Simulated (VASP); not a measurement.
# ZrSiIr (Pnma) in VASP: single point with PBEsol

Aim: the single point of ZrSiIr with PBEsol.

All numbers are computed with VASP 6.6.1; they aren't measurements. Logs are shortened: lines on timing, memory, paths and dates and some standing lists are left out, and cuts for length are marked.

### 1 The cell of the first run

It takes space group Pnma (No. 62, orthorhombic). Conventional cell: a = 6.519 Å, b = 3.942 Å, c = 7.367 Å, α = 90.00°, β = 90.00°, γ = 90.00°. Zr (site symmetry m) has 6 Si at 2.79 to 3.58 Å and 6 Ir at 2.93 to 3.05 Å and 4 Zr at 3.33 to 3.41 Å within 3.7 Å. Within 3.2 Å of Si (site symmetry m) lie 4 Ir at 2.43 to 2.47 Å and 5 Zr at 2.79 to 2.80 Å. Ir (site symmetry m) has 4 Si at 2.43 to 2.47 Å and 6 Zr at 2.93 to 3.05 Å and 2 Ir at 2.94 Å within 3.2 Å.

### 2 Single point, PBEsol

File INCAR:

```
PREC = Accurate ; ENCUT = 500
EDIFF = 1E-6 ; ISMEAR = 0
SIGMA = 0.1 ; LREAL = False
LASPH = True ; NELM = 120
ALGO = Normal ; ISIF = 2
LWAVE = False ; LCHARG = True
GGA = PS ; LELF = True
LVHAR = True ; NBANDS = 62
GGA_COMPAT = False
```

File KPOINTS:

```
regular mesh
0
Gamma
  6 10 6
```

File POSCAR:

```
ZrSiIr
1.0
    6.5190768512      0.0000000000      0.0000000000
    0.0000000000      3.9418495848      0.0000000000
    0.0000000000      0.0000000000      7.3666856994
Zr Si Ir
4 4 4
Direct
    0.0178200916      0.2500000000      0.1817922373
    0.5178200916      0.2500000000      0.3182077627
    0.9821799084      0.7500000000      0.8182077627
    0.4821799084      0.7500000000      0.6817922373
    0.2782064418      0.2500000000      0.8811630197
    0.7782064418      0.2500000000      0.6188369803
    0.7217935582      0.7500000000      0.1188369803
    0.2217935582      0.7500000000      0.3811630197
    0.1510322232      0.2500000000      0.5647147212
    0.6510322232      0.2500000000      0.9352852788
    0.8489677768      0.7500000000      0.4352852788
    0.3489677768      0.7500000000      0.0647147212
```

Potentials or basis: VASP PAW PBE potentials, release 64 (Zr_sv, Si, Ir).

Run with:

```sh
$ cat potpaw_PBE.64/Zr_sv/POTCAR potpaw_PBE.64/Si/POTCAR potpaw_PBE.64/Ir/POTCAR > POTCAR
$ mpirun -np 1 vasp_std > vasp.out
```

OUTCAR:

```text
PREC = Accurate
   ENCUT = 500
   EDIFF = 1E-6
   ISMEAR = 0
   LREAL = False
   LASPH = True
   NELM = 120
   ISIF = 2
   GGA = PS

 ion  position               nearest neighbor table
   1  0.018  0.250  0.182-   5 2.79   8 2.79   8 2.79   7 2.80   7 2.80  11 2.93  11 2.93   9 2.95
                            10 3.00  12 3.05  12 3.05   3 3.33   3 3.33   2 3.41   2 3.41
   2  0.518  0.250  0.318-   6 2.79   7 2.79   7 2.79   8 2.80   8 2.80  12 2.93  12 2.93  10 2.95
                             9 3.00  11 3.05  11 3.05   4 3.33   4 3.33   1 3.41   1 3.41
   3  0.982  0.750  0.818-   7 2.79   6 2.79   6 2.79   5 2.80   5 2.80   9 2.93   9 2.93  11 2.95
                            12 3.00  10 3.05  10 3.05   1 3.33   1 3.33   4 3.41   4 3.41
   4  0.482  0.750  0.682-   8 2.79   5 2.79   5 2.79   6 2.80   6 2.80  10 2.93  10 2.93  12 2.95
                            11 3.00   9 3.05   9 3.05   2 3.33   2 3.33   3 3.41   3 3.41
   5  0.278  0.250  0.881-  12 2.43  12 2.43  10 2.46   9 2.47   1 2.79   4 2.79   4 2.79   3 2.80
                             3 2.80
   6  0.778  0.250  0.619-  11 2.43  11 2.43   9 2.46  10 2.47   2 2.79   3 2.79   3 2.79   4 2.80
                             4 2.80
   7  0.722  0.750  0.119-  10 2.43  10 2.43  12 2.46  11 2.47   3 2.79   2 2.79   2 2.79   1 2.80
                             1 2.80
   8  0.222  0.750  0.381-   9 2.43   9 2.43  11 2.46  12 2.47   4 2.79   1 2.79   1 2.79   2 2.80
                             2 2.80
   9  0.151  0.250  0.565-   8 2.43   8 2.43   6 2.46   5 2.47   3 2.93   3 2.93  11 2.94  11 2.94
                             1 2.95   2 3.00   4 3.05   4 3.05
  10  0.651  0.250  0.935-   7 2.43   7 2.43   5 2.46   6 2.47   4 2.93   4 2.93  12 2.94  12 2.94
                             2 2.95   1 3.00   3 3.05   3 3.05
  11  0.849  0.750  0.435-   6 2.43   6 2.43   8 2.46   7 2.47   1 2.93   1 2.93   9 2.94   9 2.94
                             3 2.95   4 3.00   2 3.05   2 3.05
  12  0.349  0.750  0.065-   5 2.43   5 2.43   7 2.46   8 2.47   2 2.93   2 2.93  10 2.94  10 2.94
                             4 2.95   3 3.00   1 3.05   1 3.05

  LATTYP: Found a simple orthorhombic cell.
 ALAT       =     3.9418495848
 B/A-ratio  =     1.6538116716
 C/A-ratio  =     1.8688398786

  Lattice vectors:

 A1 = (   0.0000000000,  -3.9418495848,   0.0000000000)
 A2 = (   6.5190768512,   0.0000000000,   0.0000000000)
 A3 = (   0.0000000000,   0.0000000000,   7.3666856994)

Analysis of symmetry for initial positions (statically):
=====================================================================
 Subroutine PRICEL returns:
 Original cell was already a primitive cell.

 Routine SETGRP: Setting up the symmetry group for a
 simple orthorhombic supercell.

 Subroutine GETGRP returns: Found  8 space group operations
[... 156 lines left out ...]
   IALGO  =     38    algorithm
   IMIX   =      4    mixing-type and parameters
     AMIX     =   0.40;   BMIX     =  1.00
     AMIX_MAG =   1.60;   BMIX_MAG =  1.00
  volume/ion in A,a.u.               =      15.78       106.46
  Fermi-wavevector in a.u.,A,eV,Ry     =   1.323393  2.500850 23.828811  1.751368
  Thomas-Fermi vector in A             =   2.453004
   LORBIT       =      0    0 simple, 1 ext, 2 COOP (PROOUT), +10 PAW based schemes
   GGA     = PS    functional components
   LHFCALC =     F    Hartree Fock is set to
   AEXX    =    0.0000 exact exchange contribution
   IVDW    =     0    specifies the selected vdW correction
   LEPSILON=     F    determine dielectric tensor
   LRPA    =     F    only Hartree local field effects (RPA)
 non-spin polarized calculation
 Gauss-broadening in eV      SIGMA  =   0.10
  energy-cutoff  :      500.00
  volume of cell :      189.30
 maximum number of plane-waves:      4836
 NGX is ok and might be reduce to    48
   NGX = 23   NGY = 15   NGZ = 27

 number of electron     100.0000002 magnetization

 Free energy of the ion-electron system (eV)
  ---------------------------------------------------
  ext. energy  EPLUGINS =         0.00000000
  ---------------------------------------------------
  free energy    TOTEN  =      -112.81261312 eV

  energy without entropy =     -112.77414473  energy(sigma->0) =     -112.79337892

 E-fermi :  10.3520     XC(G=0): -12.4643

 val. band max:       10.3473991243   @ k =   0.3333   0.3000   0.3333
 cond. band min:      10.3568844550   @ k =   0.1667   0.2000   0.3333
 fundamental gap:      0.0094853307
 Fermi energy:        10.3519529588

 k-point     1 :       0.0000    0.0000    0.0000
  band No.  band energies     occupation
      1     -38.2604      2.00000
      2     -38.2358      2.00000
      3     -38.2290      2.00000
      4     -38.2059      2.00000
      5     -16.5633      2.00000
      6     -16.5079      2.00000
[... 1549 lines left out ...]
     61      13.8990      0.00000
     62      13.8990      0.00000

 [... further k-points ...]

------------------------ aborting loop because EDIFF is reached ----------------------------------------

  FORCE on cell =-STRESS in cart. coord.  units (eV):
  Direction    XX          YY          ZZ          XY          YZ          ZX
  --------------------------------------------------------------------------------------
  -------------------------------------------------------------------------------------
  Total        0.4518599      0.4872630      0.3593074      0.0000000      0.0000000      0.0000000
  in kB        3.8243365      4.1239720      3.0410138      0.0000000      0.0000000      0.0000000
  external PRESSURE =       3.6631074 kB  Pullay stress =       0.0000000 kB

 VOLUME and BASIS-vectors are now :
 -----------------------------------------------------------------------------
  energy-cutoff  :      500.00
  volume of cell :      189.30
      direct lattice vectors                 reciprocal lattice vectors
     6.519076851  0.000000000  0.000000000     0.153395952  0.000000000  0.000000000
     0.000000000  3.941849585  0.000000000     0.000000000  0.253688016  0.000000000
     0.000000000  0.000000000  7.366685699     0.000000000  0.000000000  0.135746256

 POSITION                                       TOTAL-FORCE (eV/Angst)
 -----------------------------------------------------------------------------------
      0.11617      0.98546      1.33921        -0.002169     -0.000000     -0.002836
      3.37571      0.98546      2.34414        -0.002169     -0.000000      0.002836
      6.40291      2.95639      6.02748         0.002169      0.000000      0.002836
      3.14337      2.95639      5.02255         0.002169     -0.000000     -0.002836
      1.81365      0.98546      6.49125        -0.021051     -0.000000     -0.009083
      5.07319      0.98546      4.55878        -0.021051     -0.000000      0.009083
      4.70543      2.95639      0.87543         0.021051      0.000000      0.009083
      1.44589      2.95639      2.80791         0.021051     -0.000000     -0.009083
      0.98459      0.98546      4.16008         0.025705      0.000000      0.017500
      4.24413      0.98546      6.88995         0.025705     -0.000000     -0.017500
      5.53449      2.95639      3.20661        -0.025705      0.000000     -0.017500
      2.27495      2.95639      0.47673        -0.025705      0.000000      0.017500
 -----------------------------------------------------------------------------------
    total drift:                                0.000000     -0.000000     -0.000000

  FREE ENERGIE OF THE ION-ELECTRON SYSTEM (eV)
  ---------------------------------------------------
  free  energy   TOTEN  =      -112.8126131153 eV

  energy  without entropy=     -112.7741447333  energy(sigma->0) =     -112.79337892
```

OSZICAR:

```text
N       E                     dE             d eps       ncg     rms          rms(c)
DAV:   1     0.104714584499E+04    0.10471E+04   -0.45790E+04 11904   0.154E+03
DAV:   2    -0.660658590596E+01   -0.10538E+04   -0.10137E+04 11932   0.475E+02
DAV:   3    -0.110443083061E+03   -0.10384E+03   -0.10019E+03 17344   0.133E+02
DAV:   4    -0.119420543268E+03   -0.89775E+01   -0.89340E+01 19480   0.353E+01
DAV:   5    -0.119836036141E+03   -0.41549E+00   -0.41519E+00 18372   0.639E+00    0.435E+01
DAV:   6    -0.113794348316E+03    0.60417E+01   -0.22371E+01 17026   0.245E+01    0.138E+01
DAV:   7    -0.113357073887E+03    0.43727E+00   -0.86036E+00 18688   0.128E+01    0.751E+00
DAV:   8    -0.112846304698E+03    0.51077E+00   -0.24212E+00 17142   0.821E+00    0.252E+00
DAV:   9    -0.112814224505E+03    0.32080E-01   -0.23646E-01 14832   0.180E+00    0.715E-01
DAV:  10    -0.112812514993E+03    0.17095E-02   -0.12848E-02 16006   0.575E-01    0.313E-01
DAV:  11    -0.112812680615E+03   -0.16562E-03   -0.22001E-03 17680   0.191E-01    0.132E-01
DAV:  12    -0.112812618630E+03    0.61985E-04   -0.86981E-04 14840   0.121E-01    0.239E-02
DAV:  13    -0.112812616439E+03    0.21907E-05   -0.62715E-05 16224   0.339E-02    0.157E-02
DAV:  14    -0.112812613725E+03    0.27145E-05   -0.42311E-06 11744   0.115E-02    0.699E-03
DAV:  15    -0.112812613115E+03    0.60930E-06   -0.18058E-06  8520   0.608E-03
   1 F= -.11281261E+03 E0= -.11279338E+03  d E =-.384684E-01
```

stdout:

```text
POSCAR found type information on POSCAR ZrSiIr
 POSCAR found :  3 types and      12 ions
 scaLAPACK will be used
 -----------------------------------------------------------------------------
|                                                                             |
|                                                                             |
|     You enforced a specific xc type in the INCAR file but a different       |
|     I HOPE YOU KNOW WHAT YOU ARE DOING!                                     |
|                                                                             |
 -----------------------------------------------------------------------------

 LDA part: xc-table for (Slater+PW92), standard interpolation
 POSCAR, INCAR and KPOINTS ok, starting setup
 FFT: planning ... GRIDC
 FFT: planning ... GRID_SOFT
 FFT: planning ... GRID
 WAVECAR not read
 entering main loop
```

Run time: 9.1 min. Hardware: 1 thread of AMD EPYC 9R45 (Zen 5), shared host; peak memory 0.82 GiB.

Results:

* Free energy: -112.8126 eV
* Pressure: 0.4 GPa
* Largest force: 0.031 eV/Å
* Band gap on the k mesh: zero (bands 50 and 51 overlap by 0.69 eV)

Forces in eV/Å, atoms in the order of the input:
```
Zr  -0.002  0.000 -0.003
Zr  -0.002  0.000  0.003
Zr   0.002  0.000  0.003
Zr   0.002  0.000 -0.003
Si  -0.021  0.000 -0.009
Si  -0.021  0.000  0.009
Si   0.021  0.000  0.009
Si   0.021  0.000 -0.009
Ir   0.026  0.000  0.018
Ir   0.026  0.000 -0.018
Ir  -0.026  0.000 -0.018
Ir  -0.026  0.000  0.018
```

Caveat: the PAW data sets were made with another functional, which shifts forces and pressure a little; spin-orbit coupling is left out, which moves the levels of the heavy elements.
